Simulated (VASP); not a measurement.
# K2LiAlH6 (Fm-3m) in VASP: notebook, part 2 of 2

VASP 6.6.1.

### Step 4. Single point, PBEsol

This run uses another cell than the first one, of 12.15 Å³/atom.

Contents of INCAR:

```
SYSTEM = K2LiAlH6
PREC = Accurate
ENCUT = 750
EDIFF = 1E-6
ISMEAR = 0
SIGMA = 0.01
LREAL = .FALSE.
LASPH = .TRUE.
NELM = 120
ALGO = Normal
ISIF = 2
LWAVE = .FALSE.
LCHARG = .FALSE.
GGA = PS
NBANDS = 26
GGA_COMPAT = .FALSE.
```

Contents of KPOINTS:

```
Automatic mesh
0
G
  5 5 5
  0 0 0
```

Contents of POSCAR:

```
K2LiAlH6
1.0
    0.0000000000      3.9314130926      3.9314130926
    3.9314130926      0.0000000000      3.9314130926
    3.9314130926      3.9314130926      0.0000000000
K Li Al H
2 1 1 6
Direct
    0.7500000000      0.7500000000      0.7500000000
    0.2500000000      0.2500000000      0.2500000000
    0.5000000000      0.5000000000      0.5000000000
    0.0000000000      0.0000000000      0.0000000000
    0.7721070000      0.2278930000      0.2278930000
    0.7721070000      0.2278930000      0.7721070000
    0.2278930000      0.7721070000      0.7721070000
    0.2278930000      0.7721070000      0.2278930000
    0.2278930000      0.2278930000      0.7721070000
    0.7721070000      0.7721070000      0.2278930000
```

Run with:

```bash
$ cat potpaw_PBE.64/K_sv/POTCAR potpaw_PBE.64/Li_sv/POTCAR potpaw_PBE.64/Al/POTCAR potpaw_PBE.64/H/POTCAR > POTCAR
$ mpirun -np 1 vasp_std > vasp.out
```

It took 84 s on 1 thread of Intel Xeon 8481C, shared host; peak memory 0.38 GiB.

It converged, with:

| Item | Value |
| --- | --- |
| Free energy | -30.9312 eV |
| Pressure | -1.5 GPa |
| Largest force | 0.034 eV/Å |
| Band gap on the k mesh | 2.25 eV (least direct gap 2.70 eV) |

Forces in eV/Å, atoms in the order of the input:
```
K    0.000  0.000  0.000
K    0.000  0.000  0.000
Li   0.000  0.000  0.000
Al   0.000  0.000  0.000
H    0.034  0.000  0.000
H    0.000 -0.034  0.000
H   -0.034  0.000  0.000
H    0.000  0.034  0.000
H    0.000  0.000  0.034
H    0.000  0.000 -0.034
```

Levels at points of the mesh, in eV from the valence-band top:
```tsv
k point	band 12	band 13	band 14	band 15	band 16	band 17	band 18	band 19
(0.00, 0.00, 0.00)	-2.74	-2.74	-0.45	-0.45	2.25	5.25	5.25	5.25
```

Caveat: the PAW data sets were made with another functional, which shifts forces and pressure a little; an odd mesh through Γ misses points on the zone boundary, where band edges can lie.

### Step 5. Single point, PBEsol

This run uses another cell than the first one, of 10.28 Å³/atom.

Contents of INCAR:

```
SYSTEM = K2LiAlH6
PREC     = Accurate       ! precision mode
ENCUT    = 750            ! plane-wave cutoff, eV
EDIFF    = 1E-6           ! SCF threshold, eV
ISMEAR   = 0              ! smearing method
SIGMA    = 0.01           ! smearing width, eV
LREAL    = .False.        ! projectors in reciprocal space
LASPH    = .True.         ! aspherical terms in the spheres
NELM     = 120            ! most SCF steps
ALGO     = Normal         ! electronic algorithm
ISIF     = 2              ! what is computed and relaxed
LWAVE    = .False.        ! write WAVECAR
LCHARG   = .False.        ! write CHGCAR
GGA      = PS             ! functional
NBANDS   = 26             ! bands
GGA_COMPAT= .False.
```

Contents of KPOINTS:

```
regular mesh
0
Gamma
  5 5 5
  0 0 0
```

POSCAR, as its differences from that of step 4:

```diff
@@ -2,5 +2,5 @@
 1.0
-    0.0000000000      3.9314130926      3.9314130926
-    3.9314130926      0.0000000000      3.9314130926
-    3.9314130926      3.9314130926      0.0000000000
+    0.0000000000      3.7184772085      3.7184772085
+    3.7184772085      0.0000000000      3.7184772085
+    3.7184772085      3.7184772085      0.0000000000
 K Li Al H
```

Potentials or basis: VASP PAW PBE potentials, release 64 (K_sv, Li_sv, Al, H).

Run with:

```bash
$ cat potpaw_PBE.64/K_sv/POTCAR potpaw_PBE.64/Li_sv/POTCAR potpaw_PBE.64/Al/POTCAR potpaw_PBE.64/H/POTCAR > POTCAR
$ mpirun -np 1 vasp_std > vasp.out
```

OUTCAR:

```text
SYSTEM = K2LiAlH6
   PREC = Accurate
   ENCUT = 750
   EDIFF = 1E-6
   ISMEAR = 0
   LREAL = .False.
   LASPH = .True.
   NELM = 120
   ISIF = 2
   GGA = PS

 ion  position               nearest neighbor table
   1  0.750  0.750  0.750-   4 3.22   4 3.22   4 3.22   4 3.22   2 3.72   2 3.72   2 3.72   2 3.72
                             2 3.72   2 3.72
   2  0.250  0.250  0.250-   4 3.22   4 3.22   4 3.22   4 3.22   1 3.72   1 3.72   1 3.72   1 3.72
                             1 3.72   1 3.72
   3  0.500  0.500  0.500-
   4  0.000  0.000  0.000-   5 1.69   6 1.69   7 1.69   8 1.69   9 1.69  10 1.69   1 3.22   2 3.22
                             1 3.22   1 3.22   1 3.22   2 3.22   2 3.22   2 3.22
   5  0.772  0.228  0.228-   4 1.69
   6  0.772  0.228  0.772-   4 1.69
   7  0.228  0.772  0.772-   4 1.69
   8  0.228  0.772  0.228-   4 1.69
   9  0.228  0.228  0.772-   4 1.69
  10  0.772  0.772  0.228-   4 1.69

  LATTYP: Found a face centered cubic cell.
 ALAT       =     7.4369544170

  Lattice vectors:

 A1 = (   0.0000000000,   3.7184772085,   3.7184772085)
 A2 = (   3.7184772085,   0.0000000000,   3.7184772085)
 A3 = (   3.7184772085,   3.7184772085,   0.0000000000)

Analysis of symmetry for initial positions (statically):
=====================================================================
 Subroutine PRICEL returns:
 Original cell was already a primitive cell.

 Routine SETGRP: Setting up the symmetry group for a
 face centered cubic supercell.

 Subroutine GETGRP returns: Found 48 space group operations
 (whereof 48 operations were pure point group operations)
 out of a pool of 48 trial point group operations.

The static configuration has the point symmetry O_h .

Analysis of symmetry for dynamics (positions and initial velocities):
=====================================================================
 Subroutine PRICEL returns:
[... 135 lines left out ...]
   GGA     = PS    functional components
   LHFCALC =     F    Hartree Fock is set to
   AEXX    =    0.0000 exact exchange contribution
   IVDW    =     0    specifies the selected vdW correction
   LEPSILON=     F    determine dielectric tensor
   LRPA    =     F    only Hartree local field effects (RPA)
 non-spin polarized calculation
 Gauss-broadening in eV      SIGMA  =   0.01
  energy-cutoff  :      750.00
  volume of cell :      102.83
 maximum number of plane-waves:      4813
   NGX = 23   NGY = 23   NGZ = 23

 number of electron      29.9999997 magnetization

 Free energy of the ion-electron system (eV)
  ---------------------------------------------------
  ext. energy  EPLUGINS =         0.00000000
  ---------------------------------------------------
  free energy    TOTEN  =       -30.70201160 eV

  energy without entropy =      -30.70201160  energy(sigma->0) =      -30.70201160

 E-fermi :   1.0830     XC(G=0):  -9.2192

 val. band max:        0.9817543137   @ k =   0.4000   0.4000   0.0000
 cond. band min:       3.8363686168   @ k =   0.0000   0.0000   0.0000
 fundamental gap:      2.8546143031
 Fermi energy:         1.0830484138

 k-point     1 :       0.0000    0.0000    0.0000
  band No.  band energies     occupation
      1     -43.4081      2.00000
      2     -27.7449      2.00000
      3     -27.6498      2.00000
      4     -11.5060      2.00000
      5     -11.5060      2.00000
      6     -11.5060      2.00000
[... 279 lines left out ...]
     25       9.7359      0.00000
     26      10.3152      0.00000

------------------------ aborting loop because EDIFF is reached ----------------------------------------

  FORCE on cell =-STRESS in cart. coord.  units (eV):
  Direction    XX          YY          ZZ          XY          YZ          ZX
  --------------------------------------------------------------------------------------
  -------------------------------------------------------------------------------------
  Total        4.0814204      4.0814204      4.0814204     -0.0000000      0.0000000     -0.0000000
  in kB       63.5911303     63.5911303     63.5911303     -0.0000000      0.0000000     -0.0000000
  external PRESSURE =      63.5911303 kB  Pullay stress =       0.0000000 kB

 VOLUME and BASIS-vectors are now :
 -----------------------------------------------------------------------------
  energy-cutoff  :      750.00
  volume of cell :      102.83
      direct lattice vectors                 reciprocal lattice vectors
     0.000000000  3.718477208  3.718477208    -0.134463645  0.134463645  0.134463645
     3.718477208  0.000000000  3.718477208     0.134463645 -0.134463645  0.134463645
     3.718477208  3.718477208  0.000000000     0.134463645  0.134463645 -0.134463645

 POSITION                                       TOTAL-FORCE (eV/Angst)
 -----------------------------------------------------------------------------------
      5.57772      5.57772      5.57772        -0.000000      0.000000      0.000000
      1.85924      1.85924      1.85924        -0.000000      0.000000     -0.000000
      3.71848      3.71848      3.71848        -0.000000      0.000000      0.000000
      0.00000      0.00000      0.00000        -0.000000      0.000000      0.000000
      1.69483      3.71848      3.71848         0.596421      0.000000      0.000000
      3.71848      5.74212      3.71848        -0.000000     -0.596421      0.000000
      5.74212      3.71848      3.71848        -0.596421      0.000000      0.000000
      3.71848      1.69483      3.71848        -0.000000      0.596421      0.000000
      3.71848      3.71848      1.69483        -0.000000      0.000000      0.596421
      3.71848      3.71848      5.74212        -0.000000      0.000000     -0.596421
 -----------------------------------------------------------------------------------
    total drift:                               -0.000000     -0.000000      0.000000

  FREE ENERGIE OF THE ION-ELECTRON SYSTEM (eV)
  ---------------------------------------------------
  free  energy   TOTEN  =       -30.7020115958 eV

  energy  without entropy=      -30.7020115958  energy(sigma->0) =      -30.70201160
```

OSZICAR:

```text
N       E                     dE             d eps       ncg     rms          rms(c)
DAV:   1     0.216099401638E+03    0.21610E+03   -0.15488E+04   520   0.139E+03
DAV:   2    -0.148508958486E+02   -0.23095E+03   -0.21610E+03   576   0.349E+02
DAV:   3    -0.321834662440E+02   -0.17333E+02   -0.17213E+02   918   0.751E+01
DAV:   4    -0.330726200490E+02   -0.88915E+00   -0.88396E+00   728   0.142E+01
DAV:   5    -0.331074582002E+02   -0.34838E-01   -0.34835E-01   814   0.230E+00    0.975E+00
DAV:   6    -0.312742564548E+02    0.18332E+01   -0.10088E+00   598   0.632E+00    0.676E+00
DAV:   7    -0.306790978871E+02    0.59516E+00   -0.17058E+00   642   0.614E+00    0.381E+00
DAV:   8    -0.307140692359E+02   -0.34971E-01   -0.32447E-01   706   0.376E+00    0.183E+00
DAV:   9    -0.307013741343E+02    0.12695E-01   -0.21282E-02   612   0.115E+00    0.346E-01
DAV:  10    -0.307021032133E+02   -0.72908E-03   -0.35493E-03   774   0.315E-01    0.101E-01
DAV:  11    -0.307020066380E+02    0.96575E-04   -0.33276E-04   692   0.982E-02    0.325E-02
DAV:  12    -0.307020123812E+02   -0.57432E-05   -0.43608E-05   746   0.279E-02    0.125E-02
DAV:  13    -0.307020115958E+02    0.78538E-06   -0.21997E-06   564   0.950E-03
   1 F= -.30702012E+02 E0= -.30702012E+02  d E =-.744567E-48
```

Run time: 50 s. Hardware: 1 thread of Intel Xeon 8481C, shared host; peak memory 0.33 GiB.

Results:

```yaml
Free_energy: -30.7020 eV
Pressure: 6.4 GPa
Largest_force: 0.596 eV/Å
Band_gap_on_the_k_mesh: 2.85 eV (least direct gap 3.45 eV)
```

Forces in eV/Å, atoms in the order of the input:
```
K    0.000  0.000  0.000
K    0.000  0.000  0.000
Li   0.000  0.000  0.000
Al   0.000  0.000  0.000
H    0.596  0.000  0.000
H    0.000 -0.596  0.000
H   -0.596  0.000  0.000
H    0.000  0.596  0.000
H    0.000  0.000  0.596
H    0.000  0.000 -0.596
```

Levels at points of the mesh, in eV from the valence-band top:
```
           k point  band 11  band 12  band 13  band 14  band 15  band 16  band 17  band 18  band 19  band 20
(0.00, 0.00, 0.00)    -3.11    -3.11    -3.11    -0.60    -0.60     2.85     5.76     5.76     5.76     6.40
```

Caveat: the cell stands under pressure; the PAW data sets were made with another functional, which shifts forces and pressure a little; an odd mesh through Γ misses points on the zone boundary, where band edges can lie.

### Step 6. The runs side by side

| cell | gap on the mesh (eV) | pressure (GPa) | largest force (eV/Å) |
| --- | --- | --- | --- |
| a = 5.413 Å, angles 60.0°, 10 atoms | 2.52 | 1.7 | 0.28 |
| a = 5.699 Å, angles 60.0°, 10 atoms | 2.01 | -3.7 | 0.17 |
| a = 5.560 Å, angles 60.0°, 10 atoms | 2.25 | -1.5 | 0.03 |
| a = 5.259 Å, angles 60.0°, 10 atoms | 2.85 | 6.4 | 0.60 |

Alike in all rows: task single point; level PBEsol; potentials or basis VASP PAW PBE potentials, release 64 (K_sv, Li_sv, Al, H); no spin polarisation; k mesh 5 × 5 × 5; cutoff (eV) 750; smearing gaussian 0.01 eV.

Caveats: the PAW data sets were made with another functional, which shifts forces and pressure a little; an odd mesh through Γ misses points on the zone boundary, where band edges can lie; the cell stands under tension (at least some runs); the cell stands under pressure (at least some runs).

Total energies depend on the potentials used, so only differences within one code and one set of settings carry meaning.
